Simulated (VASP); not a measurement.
# MgSi11N15 (a cell with a defect) in VASP: notebook

MgSi11N15 (a cell with a defect) is run at these levels: PBE; tasks: single point.

All numbers are computed with VASP 6.6.1; they aren't measurements. Logs are shortened: lines on timing, memory, paths and dates and some standing lists are left out, and cuts for length are marked.

**1. The cell of the first run**

The cell holds a defect, 27 atoms: a = 7.663 Å, b = 7.663 Å, c = 5.852 Å, α = 90.00°, β = 90.00°, γ = 120.00°.

**2. Single point, PBE**

Input file INCAR:

```
SYSTEM = MgSi11N15
PREC = Accurate ; ENCUT = 520
EDIFF = 1E-6 ; ISMEAR = 0
SIGMA = 0.01 ; LREAL = .FALSE.
LASPH = .TRUE. ; NELM = 120
ALGO = Normal ; ISIF = 2
LWAVE = .FALSE. ; LCHARG = .FALSE.
GGA = PE ; NBANDS = 80
NELECT = 122.0 ; GGA_COMPAT = .FALSE.
```

Input file KPOINTS:

```
Automatic mesh
0
Gamma
  1 1 1
  0.25 0.25 0.25
```

Input file POSCAR:

```
MgSi11N15
1.0
    7.6633883346      0.0000000000      0.0000000000
   -3.8316941673      6.6366889768      0.0000000000
    0.0000000000      0.0000000000      5.8522779955
Si N Mg
11 15 1
Direct
    0.2305232370      0.8238074124      0.3768997457
    0.3901494808      0.2282395295      0.1268385841
    0.8200681499      0.5882924999      0.1260087888
    0.1776086843      0.4061053100      0.3696648765
    0.5916887331      0.7657816376      0.3745270733
    0.7659822921      0.1760504384      0.1258706847
    0.2302094131      0.8236566406      0.8715376977
    0.8296652206      0.5852154256      0.6251177781
    0.1787105536      0.4069954576      0.8794172249
    0.5917554427      0.7664693049      0.8737119413
    0.7756664424      0.1841409506      0.6246211700
    0.3347515254      0.6670676512      0.3674577189
    0.6568075630      0.3278819472      0.1288267653
    0.9659605106      0.6608893739      0.3712092751
    0.2934247215      0.9652033604      0.1244356123
    0.6795263704      0.7109576285      0.1240935646
    0.3262078798      0.3063228446      0.3613631512
    0.0237146379      0.3372950641      0.1238097075
    0.7020985389      0.0319672173      0.3782057693
    0.3349684786      0.6677065812      0.8762406092
    0.9651773018      0.6605124219      0.8801001089
    0.2919087165      0.9508474175      0.6245061410
    0.6730653830      0.6958330273      0.6246973301
    0.3322747256      0.3121877601      0.8923846217
    0.0346327974      0.3369769649      0.6249883005
    0.7001840549      0.0333983244      0.8725038283
    0.4366024755      0.2468644784      0.6259619309
```

Potentials or basis: VASP PAW PBE potentials, release 64 (Si, N, Mg).

Command:

```console
> cat potpaw_PBE.64/Si/POTCAR potpaw_PBE.64/N/POTCAR potpaw_PBE.64/Mg/POTCAR > POTCAR
> mpirun -np 1 vasp_std > vasp.out
```

OUTCAR:

```text
SYSTEM = MgSi11N15
   PREC = Accurate
   ENCUT = 520
   EDIFF = 1E-6
   ISMEAR = 0
   LREAL = .FALSE.
   LASPH = .TRUE.
   NELM = 120
   ISIF = 2
   GGA = PE
   NELECT = 122.0

 ion  position               nearest neighbor table
   1  0.231  0.824  0.377-  22 1.68  12 1.74  15 1.75  14 1.77   7 2.89   7 2.96   5 3.01   4 3.02
                             8 3.05   2 3.07   3 3.10  27 3.16
   2  0.390  0.228  0.127-  17 1.67  24 1.67  15 1.77  13 1.79  27 2.94  27 2.95   4 2.96   9 2.97
                             3 3.06   1 3.07   7 3.09   6 3.10
   3  0.820  0.588  0.126-  14 1.73  21 1.73  13 1.75  16 1.75   8 2.92   8 2.93   6 2.97   2 3.06
                             5 3.07  10 3.08   1 3.10   7 3.11
   4  0.178  0.406  0.370-  17 1.66  12 1.74  18 1.77  25 1.77   9 2.87   2 2.96   9 2.98   5 2.99
                             1 3.02  11 3.06   6 3.09  27 3.18
   5  0.592  0.766  0.375-  12 1.72  16 1.75  19 1.78  23 1.78  10 2.92  10 2.93   4 2.99   1 3.01
                             3 3.07   6 3.10  11 3.14   8 3.15
   6  0.766  0.176  0.126-  18 1.73  13 1.74  26 1.76  19 1.76  11 2.92  11 2.93   3 2.97   4 3.09
                             5 3.10   2 3.10   9 3.10  10 3.10
   7  0.230  0.824  0.872-  22 1.67  20 1.74  15 1.75  21 1.78   1 2.89   1 2.96  10 3.01   9 3.02
                             8 3.04   2 3.09   3 3.11  27 3.16
   8  0.830  0.585  0.625-  14 1.74  21 1.74  23 1.78  27 2.83  11 2.89   3 2.92   3 2.93   7 3.04
                             1 3.05  10 3.15   5 3.15
   9  0.179  0.407  0.879-  24 1.67  20 1.74  18 1.76  25 1.77   4 2.87   2 2.97  10 2.98   4 2.98
[... 8 lines left out ...]
  15  0.293  0.965  0.124-   1 1.75   7 1.75   2 1.77
  16  0.680  0.711  0.124-   3 1.75   5 1.75  10 1.75
  17  0.326  0.306  0.361-   4 1.66   2 1.67  27 1.93
  18  0.024  0.337  0.124-   6 1.73   9 1.76   4 1.77
  19  0.702  0.032  0.378-   6 1.76  11 1.76   5 1.78
  20  0.335  0.668  0.876-  10 1.72   7 1.74   9 1.74
  21  0.965  0.661  0.880-   3 1.73   8 1.74   7 1.78
  22  0.292  0.951  0.625-   7 1.67   1 1.68  27 1.96
  23  0.673  0.696  0.625-  10 1.77   5 1.78   8 1.78
  24  0.332  0.312  0.892-   9 1.67   2 1.67  27 1.93
  25  0.035  0.337  0.625-  11 1.73   9 1.77   4 1.77
  26  0.700  0.033  0.873-   6 1.76  11 1.76  10 1.78
  27  0.437  0.247  0.626-  17 1.93  24 1.93  22 1.96   8 2.83  11 2.87   2 2.94   2 2.95   7 3.16
                             1 3.16   9 3.17   4 3.18

  LATTYP: Found a hexagonal cell.
 ALAT       =     7.6633883346
 C/A-ratio  =     0.7636671587

  Lattice vectors:

 A1 = (   7.6633883346,   0.0000000000,   0.0000000000)
 A2 = (  -3.8316941673,   6.6366889768,   0.0000000000)
 A3 = (   0.0000000000,   0.0000000000,   5.8522779955)

Analysis of symmetry for initial positions (statically):
=====================================================================
 Subroutine PRICEL returns:
 Original cell was already a primitive cell.

 Routine SETGRP: Setting up the symmetry group for a
 hexagonal supercell.

 Subroutine GETGRP returns: Found  1 space group operations
 (whereof  1 operations were pure point group operations)
 out of a pool of 24 trial point group operations.

The static configuration has the point symmetry C_1 .

Analysis of symmetry for dynamics (positions and initial velocities):
=====================================================================
 Subroutine PRICEL returns:
 Original cell was already a primitive cell.

 Routine SETGRP: Setting up the symmetry group for a
 hexagonal supercell.

 Subroutine GETGRP returns: Found  1 space group operations
 (whereof  1 operations were pure point group operations)
 out of a pool of 24 trial point group operations.

The dynamic configuration has the point symmetry C_1 .

 Subroutine INISYM returns: Found  1 space group operations
 (whereof  1 operations are pure point group operations),
 and found     1 'primitive' translations

----------------------------------------------------------------------------------------

                                     Primitive cell

  volume of cell :     297.6441

  direct lattice vectors                    reciprocal lattice vectors
     7.663388335  0.000000000  0.000000000     0.130490581  0.075338772  0.000000000
    -3.831694167  6.636688977  0.000000000     0.000000000  0.150677545  0.000000000
     0.000000000  0.000000000  5.852277995     0.000000000  0.000000000  0.170873633

  length of vectors
     7.663388335  7.663388335  5.852277995     0.150677545  0.150677545  0.170873633

  position of ions in fractional coordinates (direct lattice)
     0.230523237  0.823807412  0.376899746
[... 62 lines left out ...]
 Grid dimensions read from file:
 generate k-points for:    1    1    1

 Generating k-lattice:

  Cartesian coordinates                     Fractional coordinates (reciprocal lattice)
     0.130490581  0.075338772  0.000000000     1.000000000 -0.000000000  0.000000000
     0.000000000  0.150677545  0.000000000     0.000000000  1.000000000  0.000000000
     0.000000000  0.000000000  0.170873633     0.000000000  0.000000000  1.000000000

  Length of vectors
     0.150677545  0.150677545  0.170873633

  Shift w.r.t. Gamma in fractional coordinates (k-lattice)
     0.250000000  0.250000000  0.250000000

 Subroutine IBZKPT returns following result:
 ===========================================

 Found      6 irreducible k-points:

 Following reciprocal coordinates:
            Coordinates               Weight
  0.250000  0.250000  0.250000      2.000000
 -0.250000  0.500000  0.250000      2.000000
  0.500000  0.250000  0.250000      2.000000
 -0.250000 -0.250000  0.250000      2.000000
  0.250000  0.500000  0.250000      2.000000
  0.500000 -0.250000  0.250000      2.000000
   k-points           NKPTS =      6   k-points in BZ     NKDIM =      6   number of bands    NBANDS=     80
   number of dos      NEDOS =    301   number of ions     NIONS =     27
   total plane-waves  NPLWV = 172800
   dimension x,y,z NGX =    60 NGY =   60 NGZ =   48
   dimension x,y,z NGXF=   120 NGYF=  120 NGZF=   96
   ions per type =              11  15   1
   NGX,Y,Z   is equivalent  to a cutoff of  13.02, 13.02, 13.64 a.u.
   NGXF,Y,Z  is equivalent  to a cutoff of  26.03, 26.03, 27.27 a.u.
 SYSTEM =  MgSi11N15
   PREC   = accura    normal or accurate (medium, high low for compatibility)
   ISTART =      0    job   : 0-new  1-cont  2-samecut
   ICHARG =      2    charge: 1-file 2-atom 10-const
   ISPIN  =      1    spin polarized calculation?
   LNONCOLLINEAR =      F non collinear calculations
   LSORBIT =      F    spin-orbit coupling
   LASPH  =      T    aspherical Exc in radial PAW
   ENCUT  =  520.0 eV  38.22 Ry    6.18 a.u.  14.25 14.25 10.88*2*pi/ulx,y,z
   NELM   =    120;   NELMIN=  2; NELMDL= -5     # of ELM steps
   EDIFF  = 0.1E-05   stopping-criterion for ELM
   LREAL  =      F    real-space projection
   EDIFFG = 0.1E-04   stopping-criterion for IOM
   NSW    =      0    number of steps for IOM
   IBRION =     -1    ionic relax: 0-MD 1-quasi-New 2-CG
   NFREE  =      0    steps in history (QN), initial steepest desc. (CG)
   ISIF   =      2    stress and relaxation
   ISYM   =      2    0-nonsym 1-usesym 2-fastsym
   POTIM  = 0.5000    time-step for ionic-motion
   TEBEG  =    0.0;   TEEND  =   0.0 temperature during run
   PSTRESS=    0.0 pullay stress
   NELECT =     122.0000    total number of electrons
   NUPDOWN=      -1.0000    fix difference up-down
   EMIN   =  10.00;   EMAX   =-10.00  energy-range for DOS
   EFERMI =   0.00;   METHOD = LEGACY
   ISMEAR =     0;   SIGMA  =   0.01  broadening in eV -4-tet -1-fermi 0-gaus
   EFERMI_NEDOS =   21; number of points for ismear=-14 and -15
   IALGO  =     38    algorithm
   IMIX   =      4    mixing-type and parameters
     AMIX     =   0.40;   BMIX     =  1.00
     AMIX_MAG =   1.60;   BMIX_MAG =  1.00
  volume/ion in A,a.u.               =      11.02        74.39
  Fermi-wavevector in a.u.,A,eV,Ry     =   1.216081  2.298059 20.121003  1.478852
  Thomas-Fermi vector in A             =   2.351446
   LORBIT       =      0    0 simple, 1 ext, 2 COOP (PROOUT), +10 PAW based schemes
   GGA     = PE    functional components
   LHFCALC =     F    Hartree Fock is set to
   AEXX    =    0.0000 exact exchange contribution
   IVDW    =     0    specifies the selected vdW correction
   LEPSILON=     F    determine dielectric tensor
   LRPA    =     F    only Hartree local field effects (RPA)
 non-spin polarized calculation
 Gauss-broadening in eV      SIGMA  =   0.01
  energy-cutoff  :      520.00
  volume of cell :      297.64
 maximum number of plane-waves:      8005
 NGX is ok and might be reduce to    60
   NGX = 29   NGY = 29   NGZ = 21

 number of electron     121.9999999 magnetization

 Free energy of the ion-electron system (eV)
  ---------------------------------------------------
  ext. energy  EPLUGINS =         0.00000000
  ---------------------------------------------------
  free energy    TOTEN  =      -204.98717897 eV

  energy without entropy =     -204.98717897  energy(sigma->0) =     -204.98717897

 E-fermi :   6.0895     XC(G=0): -10.5881

 val. band max:        6.0202160546   @ k =  -0.2500  -0.2500   0.2500
 cond. band min:       8.6484678975   @ k =  -0.2500  -0.2500   0.2500
 fundamental gap:      2.6282518429
 Fermi energy:         6.0895156251

 k-point     1 :       0.2500    0.2500    0.2500
  band No.  band energies     occupation
      1     -11.4316      2.00000
      2     -11.0257      2.00000
      3     -10.6000      2.00000
      4     -10.1846      2.00000
      5      -9.9087      2.00000
      6      -9.7082      2.00000
[... 445 lines left out ...]
     72      12.3659      0.00000
     73      12.5193      0.00000
 [bands above 73 left out]

------------------------ aborting loop because EDIFF is reached ----------------------------------------

  FORCE on cell =-STRESS in cart. coord.  units (eV):
  Direction    XX          YY          ZZ          XY          YZ          ZX
  --------------------------------------------------------------------------------------
  -------------------------------------------------------------------------------------
  Total       16.4117628     11.6608976     17.3316179     -0.8022457     -0.0204169      0.0604123
  in kB       88.3422727     62.7690157     93.2937265     -4.3183787     -0.1099016      0.3251913
  external PRESSURE =      81.4683383 kB  Pullay stress =       0.0000000 kB

 VOLUME and BASIS-vectors are now :
 -----------------------------------------------------------------------------
  energy-cutoff  :      520.00
  volume of cell :      297.64
      direct lattice vectors                 reciprocal lattice vectors
     7.663388335  0.000000000  0.000000000     0.130490581  0.075338772  0.000000000
    -3.831694167  6.636688977  0.000000000     0.000000000  0.150677545  0.000000000
     0.000000000  0.000000000  5.852277995     0.000000000  0.000000000  0.170873633

 POSITION                                       TOTAL-FORCE (eV/Angst)
 -----------------------------------------------------------------------------------
     -1.38999      5.46735      2.20572         0.027644     -0.046122      0.000321
      2.11532      1.51475      0.74229        -0.079563      0.113887     -0.067603
      4.03034      3.90431      0.73744        -0.065163     -0.028022     -0.058574
     -0.19499      2.69519      2.16338        -0.024659      0.032586      0.016819
      1.60010      5.08225      2.19184         0.048332     -0.007120      0.056068
      5.19545      1.16839      0.73663         0.092329      0.029948     -0.063272
[... 19 lines left out ...]
      5.23781      0.22165      5.10613         0.051387     -0.060169      0.148048
      2.39995      1.63836      3.66330         0.008823     -0.001237      0.033095
 -----------------------------------------------------------------------------------
    total drift:                                0.000662      0.000151     -0.000232

  FREE ENERGIE OF THE ION-ELECTRON SYSTEM (eV)
  ---------------------------------------------------
  free  energy   TOTEN  =      -204.9871789704 eV

  energy  without entropy=     -204.9871789704  energy(sigma->0) =     -204.98717897
```

It took 3.5 min on 1 thread of Intel Xeon Platinum 8488C (Sapphire Rapids), shared host; peak memory 0.46 GiB.

What came out:

```
Free energy   : -204.9872 eV
Largest force : 0.286 eV/Å
```

Forces in eV/Å, atoms in the order of the input:
```
Si   0.028 -0.046  0.000
Si  -0.080  0.114 -0.068
Si  -0.065 -0.028 -0.059
Si  -0.025  0.033  0.017
Si   0.048 -0.007  0.056
Si   0.092  0.030 -0.063
Si  -0.001 -0.043  0.087
Si   0.079 -0.006  0.068
Si   0.065 -0.023 -0.035
Si   0.042  0.016  0.007
Si   0.089  0.048  0.091
N   -0.061  0.001  0.075
N    0.058  0.050 -0.033
N   -0.002  0.010  0.174
N    0.000 -0.093 -0.009
N    0.004 -0.020  0.056
N    0.088  0.022 -0.174
N   -0.105 -0.113  0.086
N   -0.063  0.095 -0.221
N   -0.077 -0.014  0.086
N    0.064  0.029 -0.277
N   -0.006  0.077 -0.047
N   -0.110  0.017 -0.061
N   -0.058 -0.049  0.075
N   -0.065 -0.039 -0.012
N    0.051 -0.060  0.148
Mg   0.009 -0.001  0.033
```

Levels at points of the mesh, in eV from the Fermi level:
```
           k point  band 57  band 58  band 59  band 60  band 61  band 62  band 63  band 64  band 65  band 66
(0.25, 0.25, 0.25)    -0.91    -0.72    -0.60    -0.43    -0.08     2.57     4.18     4.56     4.98     5.22
```

Caveat: the cell carries a net charge on a neutralising background, which shifts energy and pressure; the cell is charged against a uniform background, so pressure and absolute levels hang on convention.

[end of part 1 of 2]
